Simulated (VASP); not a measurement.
# SrAg3Pd2 (P6/mmm) in VASP: single point with r2SCAN

Aim: the single point of SrAg3Pd2 with r2SCAN.

Program: VASP 6.6.1. These are calculated values, not measurements. Logs are shortened: lines on timing, memory, paths and dates and some standing lists are left out, and cuts for length are marked.

## Step 1: The crystal as given

Symmetry: P6/mmm, No. 191, hexagonal system. Conventional cell: a = 5.549 Å, b = 5.549 Å, c = 4.556 Å, α = 90.00°, β = 90.00°, γ = 120.00°. Sr (site symmetry 6/mmm) has 6 Pd at 3.20 Å and 12 Ag at 3.59 Å as nearest neighbours. Around Ag (site symmetry mmm) lie 4 Ag at 2.77 Å and 4 Pd at 2.78 Å. Around Pd (site symmetry -6m2) lie 6 Ag at 2.78 Å.

The cell comes from a database or a generator and needn't be the stable form of this composition.

## Step 2: Single point, r2SCAN

Contents of POSCAR:

```
SrAg3Pd2
1.0
    5.5485800000      0.0000000000      0.0000000000
   -2.7742900000      4.8052100000      0.0000000000
    0.0000000000      0.0000000000      4.5561600000
Sr Ag Pd
1 3 2
Direct
    0.0000000000      0.0000000000      0.0000000000
    0.5000000000      0.0000000000      0.5000000000
    0.0000000000      0.5000000000      0.5000000000
    0.5000000000      0.5000000000      0.5000000000
    0.3333333333      0.6666666667      0.0000000000
    0.6666666667      0.3333333333      0.0000000000
```

Contents of INCAR.step1:

```
SYSTEM = SrAg3Pd2
  PREC = Accurate
  ENCUT = 520
  ISMEAR = -1
  SIGMA = 0.1
  LREAL = .False.
  LASPH = .True.
  NELM = 100
  NBANDS = 40
  GGA = PE
  ALGO = Normal
  EDIFF = 1E-4
  LWAVE = .True.
  LCHARG = .False.
```

Contents of INCAR.step2:

```
SYSTEM = SrAg3Pd2
  PREC = Accurate
  ENCUT = 520
  EDIFF = 1E-6
  ISMEAR = -1
  SIGMA = 0.1
  LREAL = .False.
  LASPH = .True.
  NELM = 100
  ALGO = Normal
  ISIF = 2
  LWAVE = .False.
  LCHARG = .False.
  METAGGA = R2SCAN
  LMIXTAU = .True.
  NBANDS = 40
  ISTART = 1
```

Contents of KPOINTS:

```
regular mesh
0
Gamma
  6 6 6
  0 0 0
```

Potentials or basis: VASP PAW PBE potentials, release 64 (Sr_sv, Ag, Pd).

On the command line:

```console
> cat potpaw_PBE.64/Sr_sv/POTCAR potpaw_PBE.64/Ag/POTCAR potpaw_PBE.64/Pd/POTCAR > POTCAR
> cp INCAR.step1 INCAR
> mpirun -np 1 vasp_std > vasp.out
> cp INCAR.step2 INCAR
> mpirun -np 1 vasp_std > vasp.out
```

OUTCAR:

```text
SYSTEM = SrAg3Pd2
   PREC = Accurate
   ENCUT = 520
   EDIFF = 1E-6
   ISMEAR = -1
   LREAL = .False.
   LASPH = .True.
   NELM = 100
   ISIF = 2
   METAGGA = R2SCAN
   ISTART = 1

 ion  position               nearest neighbor table
   1  0.000  0.000  0.000-   5 3.20   6 3.20   6 3.20   5 3.20   6 3.20   5 3.20   3 3.59   4 3.59
                             3 3.59   3 3.59   3 3.59   4 3.59   4 3.59   4 3.59   2 3.59   2 3.59
   2  0.500  0.000  0.500-   3 2.77   4 2.77   4 2.77   3 2.77   5 2.78   6 2.78   5 2.78   6 2.78
                             1 3.59   1 3.59   1 3.59   1 3.59
   3  0.000  0.500  0.500-   2 2.77   2 2.77   4 2.77   4 2.77   5 2.78   6 2.78   5 2.78   6 2.78
                             1 3.59   1 3.59   1 3.59   1 3.59
   4  0.500  0.500  0.500-   2 2.77   2 2.77   3 2.77   3 2.77   5 2.78   6 2.78   5 2.78   6 2.78
                             1 3.59   1 3.59   1 3.59   1 3.59
   5  0.333  0.667  0.000-   2 2.78   2 2.78   3 2.78   3 2.78   4 2.78   4 2.78   6 3.20   1 3.20
                             6 3.20   1 3.20   1 3.20   6 3.20
   6  0.667  0.333  0.000-   2 2.78   2 2.78   3 2.78   3 2.78   4 2.78   4 2.78   5 3.20   1 3.20
                             5 3.20   1 3.20   1 3.20   5 3.20

  LATTYP: Found a hexagonal cell.
 ALAT       =     5.5485800000
 C/A-ratio  =     0.8211398232

  Lattice vectors:

 A1 = (   5.5485800000,   0.0000000000,   0.0000000000)
 A2 = (  -2.7742900000,   4.8052100000,   0.0000000000)
 A3 = (   0.0000000000,   0.0000000000,   4.5561600000)

Analysis of symmetry for initial positions (statically):
=====================================================================
 Subroutine PRICEL returns:
 Original cell was already a primitive cell.

 Routine SETGRP: Setting up the symmetry group for a
 hexagonal supercell.

 Subroutine GETGRP returns: Found 24 space group operations
 (whereof 24 operations were pure point group operations)
 out of a pool of 24 trial point group operations.

The static configuration has the point symmetry D_6h.

Analysis of symmetry for dynamics (positions and initial velocities):
=====================================================================
 Subroutine PRICEL returns:
 Original cell was already a primitive cell.

 Routine SETGRP: Setting up the symmetry group for a
 hexagonal supercell.

 Subroutine GETGRP returns: Found 24 space group operations
 (whereof 24 operations were pure point group operations)
 out of a pool of 24 trial point group operations.

The dynamic configuration has the point symmetry D_6h.

 Subroutine INISYM returns: Found 24 space group operations
 (whereof 24 operations are pure point group operations),
 and found     1 'primitive' translations

----------------------------------------------------------------------------------------

                                     Primitive cell

  volume of cell :     121.4768

  direct lattice vectors                    reciprocal lattice vectors
     5.548580000  0.000000000  0.000000000     0.180226292  0.104053725  0.000000000
    -2.774290000  4.805210000  0.000000000     0.000000000  0.208107450  0.000000000
     0.000000000  0.000000000  4.556160000     0.000000000  0.000000000  0.219483073

  length of vectors
     5.548580000  5.548578931  4.556160000     0.208107410  0.208107450  0.219483073

  position of ions in fractional coordinates (direct lattice)
     0.000000000  0.000000000  0.000000000
     0.500000000  0.000000000  0.500000000
     1.000000000  0.500000000  0.500000000
     0.500000000  0.500000000  0.500000000
     0.333333333  0.666666667  0.000000000
     0.666666667  0.333333333  0.000000000

  ion indices of the primitive-cell ions
   primitive index   ion index
                 1           1
                 2           2
                 3           3
                 4           4
                 5           5
                 6           6

----------------------------------------------------------------------------------------

 KPOINTS: regular mesh

Automatic generation of k-mesh.
 Grid dimensions read from file:
 generate k-points for:    6    6    6

 Generating k-lattice:

  Cartesian coordinates                     Fractional coordinates (reciprocal lattice)
     0.030037715  0.017342288  0.000000000     0.166666667 -0.000000000  0.000000000
     0.000000000  0.034684575  0.000000000     0.000000000  0.166666667  0.000000000
     0.000000000  0.000000000  0.036580512     0.000000000  0.000000000  0.166666667

  Length of vectors
     0.034684568  0.034684575  0.036580512

  Shift w.r.t. Gamma in fractional coordinates (k-lattice)
     0.000000000  0.000000000  0.000000000

 Subroutine IBZKPT returns following result:
 ===========================================

 Found     28 irreducible k-points:

 Following reciprocal coordinates:
            Coordinates               Weight
  0.000000  0.000000  0.000000      1.000000
  0.166667  0.000000  0.000000      6.000000
  0.333333  0.000000  0.000000      6.000000
  0.500000  0.000000  0.000000      3.000000
  0.166667  0.166667  0.000000      6.000000
  0.333333  0.166667  0.000000     12.000000
[... 16 lines left out ...]
  0.166667  0.000000  0.500000      6.000000
  0.333333  0.000000  0.500000      6.000000
 [... further k-points ...]
   k-points           NKPTS =     28   k-points in BZ     NKDIM =     28   number of bands    NBANDS=     40
   number of dos      NEDOS =    301   number of ions     NIONS =      6
   total plane-waves  NPLWV =  63504
   dimension x,y,z NGX =    42 NGY =   42 NGZ =   36
   dimension x,y,z NGXF=    84 NGYF=   84 NGZF=   72
   ions per type =               1   3   2
   NGX,Y,Z   is equivalent  to a cutoff of  12.58, 12.58, 13.14 a.u.
   NGXF,Y,Z  is equivalent  to a cutoff of  25.17, 25.17, 26.27 a.u.
 SYSTEM =  SrAg3Pd2
   PREC   = accura    normal or accurate (medium, high low for compatibility)
   ISTART =      1    job   : 0-new  1-cont  2-samecut
   ICHARG =      0    charge: 1-file 2-atom 10-const
   ISPIN  =      1    spin polarized calculation?
   LNONCOLLINEAR =      F non collinear calculations
   LSORBIT =      F    spin-orbit coupling
   LASPH  =      T    aspherical Exc in radial PAW
   ENCUT  =  520.0 eV  38.22 Ry    6.18 a.u.  10.32 10.32  8.47*2*pi/ulx,y,z
   NELM   =    100;   NELMIN=  2; NELMDL=  0     # of ELM steps
   EDIFF  = 0.1E-05   stopping-criterion for ELM
   LREAL  =      F    real-space projection
   EDIFFG = 0.1E-04   stopping-criterion for IOM
   NSW    =      0    number of steps for IOM
   IBRION =     -1    ionic relax: 0-MD 1-quasi-New 2-CG
   NFREE  =      0    steps in history (QN), initial steepest desc. (CG)
   ISIF   =      2    stress and relaxation
   ISYM   =      2    0-nonsym 1-usesym 2-fastsym
   POTIM  = 0.5000    time-step for ionic-motion
   TEBEG  =    0.0;   TEEND  =   0.0 temperature during run
   PSTRESS=    0.0 pullay stress
   NELECT =      63.0000    total number of electrons
   NUPDOWN=      -1.0000    fix difference up-down
   EMIN   =  10.00;   EMAX   =-10.00  energy-range for DOS
   EFERMI =   0.00;   METHOD = LEGACY
   ISMEAR =    -1;   SIGMA  =   0.10  broadening in eV -4-tet -1-fermi 0-gaus
   EFERMI_NEDOS =   21; number of points for ismear=-14 and -15
   IALGO  =     38    algorithm
   IMIX   =      4    mixing-type and parameters
     AMIX     =   0.40;   BMIX     =  1.00
     AMIX_MAG =   1.60;   BMIX_MAG =  1.00
  volume/ion in A,a.u.               =      20.25       136.63
  Fermi-wavevector in a.u.,A,eV,Ry     =   1.315297  2.485552 23.538176  1.730007
  Thomas-Fermi vector in A             =   2.445490
   LORBIT       =      0    0 simple, 1 ext, 2 COOP (PROOUT), +10 PAW based schemes
   METAGGA = R2SCAN    functional components
   LHFCALC =     F    Hartree Fock is set to
   AEXX    =    0.0000 exact exchange contribution
   IVDW    =     0    specifies the selected vdW correction
   LEPSILON=     F    determine dielectric tensor
   LRPA    =     F    only Hartree local field effects (RPA)
 non-spin polarized calculation
  energy-cutoff  :      520.00
  volume of cell :      121.48
 maximum number of plane-waves:      3299
 NGX is ok and might be reduce to    42
   NGX = 21   NGY = 21   NGZ = 17

 number of electron      62.9999979 magnetization

 Free energy of the ion-electron system (eV)
  ---------------------------------------------------
  ext. energy  EPLUGINS =         0.00000000
  ---------------------------------------------------
  free energy    TOTEN  =      -127.10869233 eV

  energy without entropy =     -127.04686581  energy(sigma->0) =     -127.07777907

 E-fermi :   6.4555     XC(G=0): -11.7941

 val. band max:        6.4479087269   @ k =   0.1667   0.1667   0.5000
 cond. band min:       6.5320344761   @ k =   0.1667   0.0000   0.3333
 fundamental gap:      0.0841257492
 Fermi energy:         6.4554878950

 k-point     1 :       0.0000    0.0000    0.0000
  band No.  band energies     occupation
      1     -30.2292      2.00000
      2     -11.7153      2.00000
      3     -11.6193      2.00000
      4     -11.6193      2.00000
      5      -0.7569      2.00000
      6       0.4962      2.00000
[... 32 lines left out ...]
     39      11.6354      0.00000
     40      13.3927      0.00000

 k-point     2 :       0.1667    0.0000    0.0000
  band No.  band energies     occupation
      1     -30.2291      2.00000
      2     -11.7158      2.00000
      3     -11.6237      2.00000
      4     -11.6193      2.00000
      5      -0.5811      2.00000
      6       0.6485      2.00000
[... 32 lines left out ...]
     39      11.8710      0.00000
     40      13.5026      0.00000

 k-point     3 :       0.3333    0.0000    0.0000
  band No.  band energies     occupation
      1     -30.2288      2.00000
      2     -11.7168      2.00000
      3     -11.6324      2.00000
      4     -11.6192      2.00000
      5      -0.1481      2.00000
      6       0.7942      2.00000
[... 32 lines left out ...]
     39      12.2915      0.00000
     40      13.3469      0.00000

 k-point     4 :       0.5000    0.0000    0.0000
  band No.  band energies     occupation
      1     -30.2287      2.00000
      2     -11.7172      2.00000
      3     -11.6366      2.00000
      4     -11.6192      2.00000
      5       0.1396      2.00000
      6       0.9441      2.00000
[... 32 lines left out ...]
     39      12.6827      0.00000
     40      12.9694      0.00000
[... 772 lines left out ...]
     39      12.4167      0.00000
     40      12.4167      0.00000

 k-point    23 :       0.1667    0.0000    0.5000
  band No.  band energies     occupation
      1     -30.2270      2.00000
      2     -11.7780      2.00000
      3     -11.6186      2.00000
      4     -11.6155      2.00000
      5      -0.0390      2.00000
      6       0.1579      2.00000
[... 32 lines left out ...]
     39      12.8854      0.00000
     40      12.9424      0.00000

 k-point    24 :       0.3333    0.0000    0.5000
  band No.  band energies     occupation
      1     -30.2268      2.00000
      2     -11.7758      2.00000
      3     -11.6234      2.00000
      4     -11.6142      2.00000
      5       0.2990      2.00000
      6       0.3714      2.00000
[... 32 lines left out ...]
     39      12.2070      0.00000
     40      12.5776      0.00000

 [... further k-points ...]

------------------------ aborting loop because EDIFF is reached ----------------------------------------

  FORCE on cell =-STRESS in cart. coord.  units (eV):
  Direction    XX          YY          ZZ          XY          YZ          ZX
  --------------------------------------------------------------------------------------
  -------------------------------------------------------------------------------------
  Total        0.2047661      0.2047660     -0.4096301      0.0000000      0.0000000      0.0000000
  in kB        2.7006939      2.7006925     -5.4026795      0.0000000      0.0000000      0.0000000
  external PRESSURE =      -0.0004310 kB  Pullay stress =       0.0000000 kB

 VOLUME and BASIS-vectors are now :
 -----------------------------------------------------------------------------
  energy-cutoff  :      520.00
  volume of cell :      121.48
      direct lattice vectors                 reciprocal lattice vectors
     5.548580000  0.000000000  0.000000000     0.180226292  0.104053725  0.000000000
    -2.774290000  4.805210000  0.000000000     0.000000000  0.208107450  0.000000000
     0.000000000  0.000000000  4.556160000     0.000000000  0.000000000  0.219483073

 POSITION                                       TOTAL-FORCE (eV/Angst)
 -----------------------------------------------------------------------------------
      0.00000      0.00000      0.00000         0.000000      0.000000     -0.000000
      2.77429      0.00000      2.27808         0.000000      0.000000     -0.000000
     -1.38715      2.40260      2.27808         0.000000      0.000000     -0.000000
      1.38715      2.40260      2.27808         0.000000      0.000000     -0.000000
     -0.00000      3.20347      0.00000         0.000000     -0.000000     -0.000000
      2.77429      1.60174      0.00000        -0.000000      0.000000      0.000000
 -----------------------------------------------------------------------------------
    total drift:                               -0.000000     -0.000000      0.000000

  FREE ENERGIE OF THE ION-ELECTRON SYSTEM (eV)
  ---------------------------------------------------
  free  energy   TOTEN  =      -127.1086923320 eV

  energy  without entropy=     -127.0468658135  energy(sigma->0) =     -127.07777907
```

Run time: 6.3 min. Hardware: 1 thread of Intel Xeon Platinum 8488C (Sapphire Rapids), shared host; peak memory 0.34 GiB.

What came out:

* Free energy: -127.1087 eV
* Pressure: 0.0 GPa
* Band gap on the k mesh: none (metal or under the smearing width)

Caveat: the PAW data sets were made with another functional, which shifts forces and pressure a little.
